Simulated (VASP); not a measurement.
# NaTiO3 (Pm-3m) in VASP: single point with PBEsol

Aim: the single point of NaTiO3 with PBEsol.

Program: VASP 6.6.1. These are calculated values, not measurements. Logs are shortened: lines on timing, memory, paths and dates and some standing lists are left out, and cuts for length are marked.

## 1. The cell of the first run

Symmetry: Pm-3m, No. 221, cubic system. Conventional cell: a = 3.902 Å, b = 3.902 Å, c = 3.902 Å, α = 90.00°, β = 90.00°, γ = 90.00°. Na (site symmetry m-3m) has 12 O at 2.76 Å and 8 Ti at 3.38 Å within 3.6 Å. Within 2.6 Å of Ti (site symmetry m-3m) lie 6 O at 1.95 Å. O (site symmetry 4/mmm) has 2 Ti at 1.95 Å within 2.6 Å.

## 2. Single point, PBEsol

Input file INCAR:

```
SYSTEM = NaTiO3
PREC     = Accurate       ! precision mode
ENCUT    = 600            ! plane-wave cutoff, eV
EDIFF    = 1E-6           ! SCF threshold, eV
ISMEAR   = -1             ! smearing method
SIGMA    = 0.15           ! smearing width, eV
LREAL    = .False.        ! projectors in reciprocal space
LASPH    = .True.         ! aspherical terms in the spheres
NELM     = 120            ! most SCF steps
ALGO     = Normal         ! electronic algorithm
ISIF     = 2              ! what is computed and relaxed
LWAVE    = .False.        ! write WAVECAR
LCHARG   = .True.         ! write CHGCAR
GGA      = PS             ! functional
LELF     = .True.         ! ELF
LVHAR    = .True.       
NBANDS   = 26             ! bands
GGA_COMPAT= .False.
```

Input file KPOINTS:

```
Automatic mesh
0
Gamma
  6 6 6
  0 0 0
```

Input file POSCAR:

```
NaTiO3
1.0
    3.9023330000      0.0000000000      0.0000000000
    0.0000000000      3.9023330000      0.0000000000
    0.0000000000      0.0000000000      3.9023330000
Na Ti O
1 1 3
Direct
    0.0000000000      0.0000000000      0.0000000000
    0.5000000000      0.5000000000      0.5000000000
    0.5000000000      0.5000000000      0.0000000000
    0.5000000000      0.0000000000      0.5000000000
    0.0000000000      0.5000000000      0.5000000000
```

Potentials or basis: VASP PAW PBE potentials, release 64 (Na_pv, Ti_sv, O).

The run is started by

```
$ cat potpaw_PBE.64/Na_pv/POTCAR potpaw_PBE.64/Ti_sv/POTCAR potpaw_PBE.64/O/POTCAR > POTCAR
$ mpirun -np 1 vasp_std > vasp.out
```

OUTCAR:

```text
SYSTEM = NaTiO3
   PREC = Accurate
   ENCUT = 600
   EDIFF = 1E-6
   ISMEAR = -1
   LREAL = .False.
   LASPH = .True.
   NELM = 120
   ISIF = 2
   GGA = PS

 ion  position               nearest neighbor table
   1  0.000  0.000  0.000-
   2  0.500  0.500  0.500-   3 1.95   4 1.95   5 1.95   3 1.95   4 1.95   5 1.95
   3  0.500  0.500  0.000-   2 1.95   2 1.95
   4  0.500  0.000  0.500-   2 1.95   2 1.95
   5  0.000  0.500  0.500-   2 1.95   2 1.95

  LATTYP: Found a simple cubic cell.
 ALAT       =     3.9023330000

  Lattice vectors:

 A1 = (   3.9023330000,   0.0000000000,   0.0000000000)
 A2 = (   0.0000000000,   3.9023330000,   0.0000000000)
 A3 = (   0.0000000000,   0.0000000000,   3.9023330000)

Analysis of symmetry for initial positions (statically):
=====================================================================
 Subroutine PRICEL returns:
 Original cell was already a primitive cell.

 Routine SETGRP: Setting up the symmetry group for a
 simple cubic supercell.

 Subroutine GETGRP returns: Found 48 space group operations
 (whereof 48 operations were pure point group operations)
 out of a pool of 48 trial point group operations.

The static configuration has the point symmetry O_h .

Analysis of symmetry for dynamics (positions and initial velocities):
=====================================================================
 Subroutine PRICEL returns:
 Original cell was already a primitive cell.

 Routine SETGRP: Setting up the symmetry group for a
 simple cubic supercell.

 Subroutine GETGRP returns: Found 48 space group operations
 (whereof 48 operations were pure point group operations)
 out of a pool of 48 trial point group operations.

The dynamic configuration has the point symmetry O_h .

 Subroutine INISYM returns: Found 48 space group operations
 (whereof 48 operations are pure point group operations),
 and found     1 'primitive' translations

----------------------------------------------------------------------------------------

                                     Primitive cell

  volume of cell :      59.4255

  direct lattice vectors                    reciprocal lattice vectors
     3.902333000  0.000000000  0.000000000     0.256256962  0.000000000  0.000000000
     0.000000000  3.902333000  0.000000000     0.000000000  0.256256962  0.000000000
     0.000000000  0.000000000  3.902333000     0.000000000  0.000000000  0.256256962

  length of vectors
     3.902333000  3.902333000  3.902333000     0.256256962  0.256256962  0.256256962

  position of ions in fractional coordinates (direct lattice)
     0.000000000  0.000000000  0.000000000
     0.500000000  0.500000000  0.500000000
     0.500000000  0.500000000  0.000000000
     0.500000000  0.000000000  0.500000000
     0.000000000  0.500000000  0.500000000

  ion indices of the primitive-cell ions
   primitive index   ion index
                 1           1
                 2           2
                 3           3
                 4           4
                 5           5

----------------------------------------------------------------------------------------

 KPOINTS: Automatic mesh

Automatic generation of k-mesh.
 Grid dimensions read from file:
 generate k-points for:    6    6    6

 Generating k-lattice:

  Cartesian coordinates                     Fractional coordinates (reciprocal lattice)
     0.042709494  0.000000000  0.000000000     0.166666667  0.000000000  0.000000000
     0.000000000  0.042709494  0.000000000     0.000000000  0.166666667  0.000000000
     0.000000000  0.000000000  0.042709494     0.000000000  0.000000000  0.166666667

  Length of vectors
     0.042709494  0.042709494  0.042709494

  Shift w.r.t. Gamma in fractional coordinates (k-lattice)
     0.000000000  0.000000000  0.000000000

 Subroutine IBZKPT returns following result:
 ===========================================

 Found     20 irreducible k-points:

 Following reciprocal coordinates:
            Coordinates               Weight
  0.000000  0.000000  0.000000      1.000000
  0.166667  0.000000  0.000000      6.000000
  0.333333  0.000000  0.000000      6.000000
  0.500000  0.000000  0.000000      3.000000
  0.166667  0.166667  0.000000     12.000000
  0.333333  0.166667  0.000000     24.000000
[... 12 lines left out ...]
  0.500000  0.500000  0.333333      6.000000
  0.500000  0.500000  0.500000      1.000000
   k-points           NKPTS =     20   k-points in BZ     NKDIM =     20   number of bands    NBANDS=     26
   number of dos      NEDOS =    301   number of ions     NIONS =      5
   total plane-waves  NPLWV =  32768
   dimension x,y,z NGX =    32 NGY =   32 NGZ =   32
   dimension x,y,z NGXF=    64 NGYF=   64 NGZF=   64
   ions per type =               1   1   3
   NGX,Y,Z   is equivalent  to a cutoff of  13.63, 13.63, 13.63 a.u.
   NGXF,Y,Z  is equivalent  to a cutoff of  27.27, 27.27, 27.27 a.u.
 SYSTEM =  NaTiO3
   PREC   = accura    normal or accurate (medium, high low for compatibility)
   ISTART =      0    job   : 0-new  1-cont  2-samecut
   ICHARG =      2    charge: 1-file 2-atom 10-const
   ISPIN  =      1    spin polarized calculation?
   LNONCOLLINEAR =      F non collinear calculations
   LSORBIT =      F    spin-orbit coupling
   LASPH  =      T    aspherical Exc in radial PAW
   ENCUT  =  600.0 eV  44.10 Ry    6.64 a.u.   7.79  7.79  7.79*2*pi/ulx,y,z
   NELM   =    120;   NELMIN=  2; NELMDL= -5     # of ELM steps
   EDIFF  = 0.1E-05   stopping-criterion for ELM
   LREAL  =      F    real-space projection
   EDIFFG = 0.1E-04   stopping-criterion for IOM
   NSW    =      0    number of steps for IOM
   IBRION =     -1    ionic relax: 0-MD 1-quasi-New 2-CG
   NFREE  =      0    steps in history (QN), initial steepest desc. (CG)
   ISIF   =      2    stress and relaxation
   ISYM   =      2    0-nonsym 1-usesym 2-fastsym
   POTIM  = 0.5000    time-step for ionic-motion
   TEBEG  =    0.0;   TEEND  =   0.0 temperature during run
   PSTRESS=    0.0 pullay stress
   NELECT =      37.0000    total number of electrons
   NUPDOWN=      -1.0000    fix difference up-down
   EMIN   =  10.00;   EMAX   =-10.00  energy-range for DOS
   EFERMI =   0.00;   METHOD = LEGACY
   ISMEAR =    -1;   SIGMA  =   0.15  broadening in eV -4-tet -1-fermi 0-gaus
   EFERMI_NEDOS =   21; number of points for ismear=-14 and -15
   IALGO  =     38    algorithm
   IMIX   =      4    mixing-type and parameters
     AMIX     =   0.40;   BMIX     =  1.00
     AMIX_MAG =   1.60;   BMIX_MAG =  1.00
  volume/ion in A,a.u.               =      11.89        80.20
  Fermi-wavevector in a.u.,A,eV,Ry     =   1.397927  2.641698 26.588494  1.954199
  Thomas-Fermi vector in A             =   2.521135
   LORBIT       =      0    0 simple, 1 ext, 2 COOP (PROOUT), +10 PAW based schemes
   GGA     = PS    functional components
   LHFCALC =     F    Hartree Fock is set to
   AEXX    =    0.0000 exact exchange contribution
   IVDW    =     0    specifies the selected vdW correction
   LEPSILON=     F    determine dielectric tensor
   LRPA    =     F    only Hartree local field effects (RPA)
 non-spin polarized calculation
  energy-cutoff  :      600.00
  volume of cell :       59.43
 maximum number of plane-waves:      2008
 NGX is ok and might be reduce to    32
   NGX = 15   NGY = 15   NGZ = 15

 number of electron      36.9999996 magnetization

 Free energy of the ion-electron system (eV)
  ---------------------------------------------------
  ext. energy  EPLUGINS =         0.00000000
  ---------------------------------------------------
  free energy    TOTEN  =       -36.83636724 eV

  energy without entropy =      -36.63094514  energy(sigma->0) =      -36.73365619

 E-fermi :   1.9759     XC(G=0): -10.4719

 val. band max:        1.9610104959   @ k =   0.3333   0.3333   0.1667
 cond. band min:       1.9978398468   @ k =   0.5000   0.3333   0.3333
 fundamental gap:      0.0368293510
 Fermi energy:         1.9758539166

 k-point     1 :       0.0000    0.0000    0.0000
  band No.  band energies     occupation
      1     -53.9112      2.00000
      2     -30.2594      2.00000
      3     -30.2594      2.00000
      4     -30.2594      2.00000
      5     -19.1914      2.00000
      6     -19.1914      2.00000
[... 18 lines left out ...]
     25       7.5637      0.00000
     26      13.7301      0.00000

 k-point     2 :       0.1667    0.0000    0.0000
  band No.  band energies     occupation
      1     -53.9108      2.00000
      2     -30.2778      2.00000
      3     -30.2587      2.00000
      4     -30.2587      2.00000
      5     -19.1992      2.00000
      6     -19.1910      2.00000
[... 18 lines left out ...]
     25       8.1035      0.00000
     26      13.3436      0.00000

 k-point     3 :       0.3333    0.0000    0.0000
  band No.  band energies     occupation
      1     -53.9100      2.00000
      2     -30.3142      2.00000
      3     -30.2574      2.00000
      4     -30.2574      2.00000
      5     -19.2144      2.00000
      6     -19.1902      2.00000
[... 18 lines left out ...]
     25       9.4035      0.00000
     26      12.2870      0.00000

 k-point     4 :       0.5000    0.0000    0.0000
  band No.  band energies     occupation
      1     -53.9097      2.00000
      2     -30.3323      2.00000
      3     -30.2567      2.00000
      4     -30.2567      2.00000
      5     -19.2220      2.00000
      6     -19.1898      2.00000
[... 18 lines left out ...]
     25      10.5631      0.00000
     26      11.1665      0.00000
[... 380 lines left out ...]
      1     -53.9073      2.00000
      2     -30.3277      2.00000
      3     -30.3092      2.00000
      4     -30.3089      2.00000
      5     -19.2070      2.00000
      6     -19.2017      2.00000
[... 18 lines left out ...]
     25      10.8250      0.00000
     26      13.1439      0.00000

 k-point    19 :       0.5000    0.5000    0.3333
  band No.  band energies     occupation
      1     -53.9069      2.00000
      2     -30.3269      2.00000
      3     -30.3269      2.00000
      4     -30.3083      2.00000
      5     -19.2050      2.00000
      6     -19.2050      2.00000
[... 18 lines left out ...]
     25      10.6469      0.00000
     26      13.6553      0.00000

 k-point    20 :       0.5000    0.5000    0.5000
  band No.  band energies     occupation
      1     -53.9065      2.00000
      2     -30.3261      2.00000
      3     -30.3261      2.00000
      4     -30.3261      2.00000
      5     -19.2035      2.00000
      6     -19.2035      2.00000
[... 18 lines left out ...]
     25      10.6470      0.00000
     26      14.5854      0.00000

------------------------ aborting loop because EDIFF is reached ----------------------------------------

  FORCE on cell =-STRESS in cart. coord.  units (eV):
  Direction    XX          YY          ZZ          XY          YZ          ZX
  --------------------------------------------------------------------------------------
  -------------------------------------------------------------------------------------
  Total       -2.1164460     -2.1164460     -2.1164460      0.0000000      0.0000000     -0.0000000
  in kB      -57.0617122    -57.0617122    -57.0617122      0.0000000      0.0000000     -0.0000000
  external PRESSURE =     -57.0617122 kB  Pullay stress =       0.0000000 kB

 VOLUME and BASIS-vectors are now :
 -----------------------------------------------------------------------------
  energy-cutoff  :      600.00
  volume of cell :       59.43
      direct lattice vectors                 reciprocal lattice vectors
     3.902333000  0.000000000  0.000000000     0.256256962  0.000000000  0.000000000
     0.000000000  3.902333000  0.000000000     0.000000000  0.256256962  0.000000000
     0.000000000  0.000000000  3.902333000     0.000000000  0.000000000  0.256256962

 POSITION                                       TOTAL-FORCE (eV/Angst)
 -----------------------------------------------------------------------------------
      0.00000      0.00000      0.00000         0.000000      0.000000      0.000000
      1.95117      1.95117      1.95117         0.000000      0.000000      0.000000
      1.95117      1.95117      0.00000         0.000000      0.000000      0.000000
      1.95117      0.00000      1.95117         0.000000      0.000000      0.000000
      0.00000      1.95117      1.95117         0.000000      0.000000      0.000000
 -----------------------------------------------------------------------------------
    total drift:                                0.000000     -0.000000     -0.000000

  FREE ENERGIE OF THE ION-ELECTRON SYSTEM (eV)
  ---------------------------------------------------
  free  energy   TOTEN  =       -36.8363672394 eV

  energy  without entropy=      -36.6309451420  energy(sigma->0) =      -36.73365619
```

Run time: 32 s. Hardware: 1 thread of Intel Xeon 8481C, shared host; peak memory 0.19 GiB.

What came out:

```yaml
Free_energy: -36.8364 eV
Pressure: -5.7 GPa
Band_gap_on_the_k_mesh: zero (an odd number of electrons rules out a gap without spin polarisation)
```

Levels at points of the mesh, in eV from the Fermi level:
| k point | band 17 | band 18 | band 19 | band 20 | band 21 | band 22 |
| --- | --- | --- | --- | --- | --- | --- |
| (0.00, 0.00, 0.00) | -0.22 | -0.22 | -0.22 | 2.44 | 2.44 | 2.44 |
| (0.50, 0.00, 0.00) | -1.06 | -0.36 | -0.36 | 2.49 | 4.14 | 4.14 |
| (0.50, 0.50, 0.00) | -1.51 | -1.45 | 0.33 | 4.16 | 4.16 | 4.77 |
| (0.50, 0.50, 0.50) | 0.35 | 0.35 | 0.35 | 4.79 | 4.79 | 4.79 |

Caveat: the cell stands under tension; the PAW data sets were made with another functional, which shifts forces and pressure a little; an odd number of electrons without spin polarisation forces a metal; a magnetic or distorted state may lie lower; semilocal functionals often make such compounds metallic where correlation or magnetic order opens a gap, which also shifts bond lengths.

The gap in the log of VASP goes by the Fermi energy; the results here count the filled bands.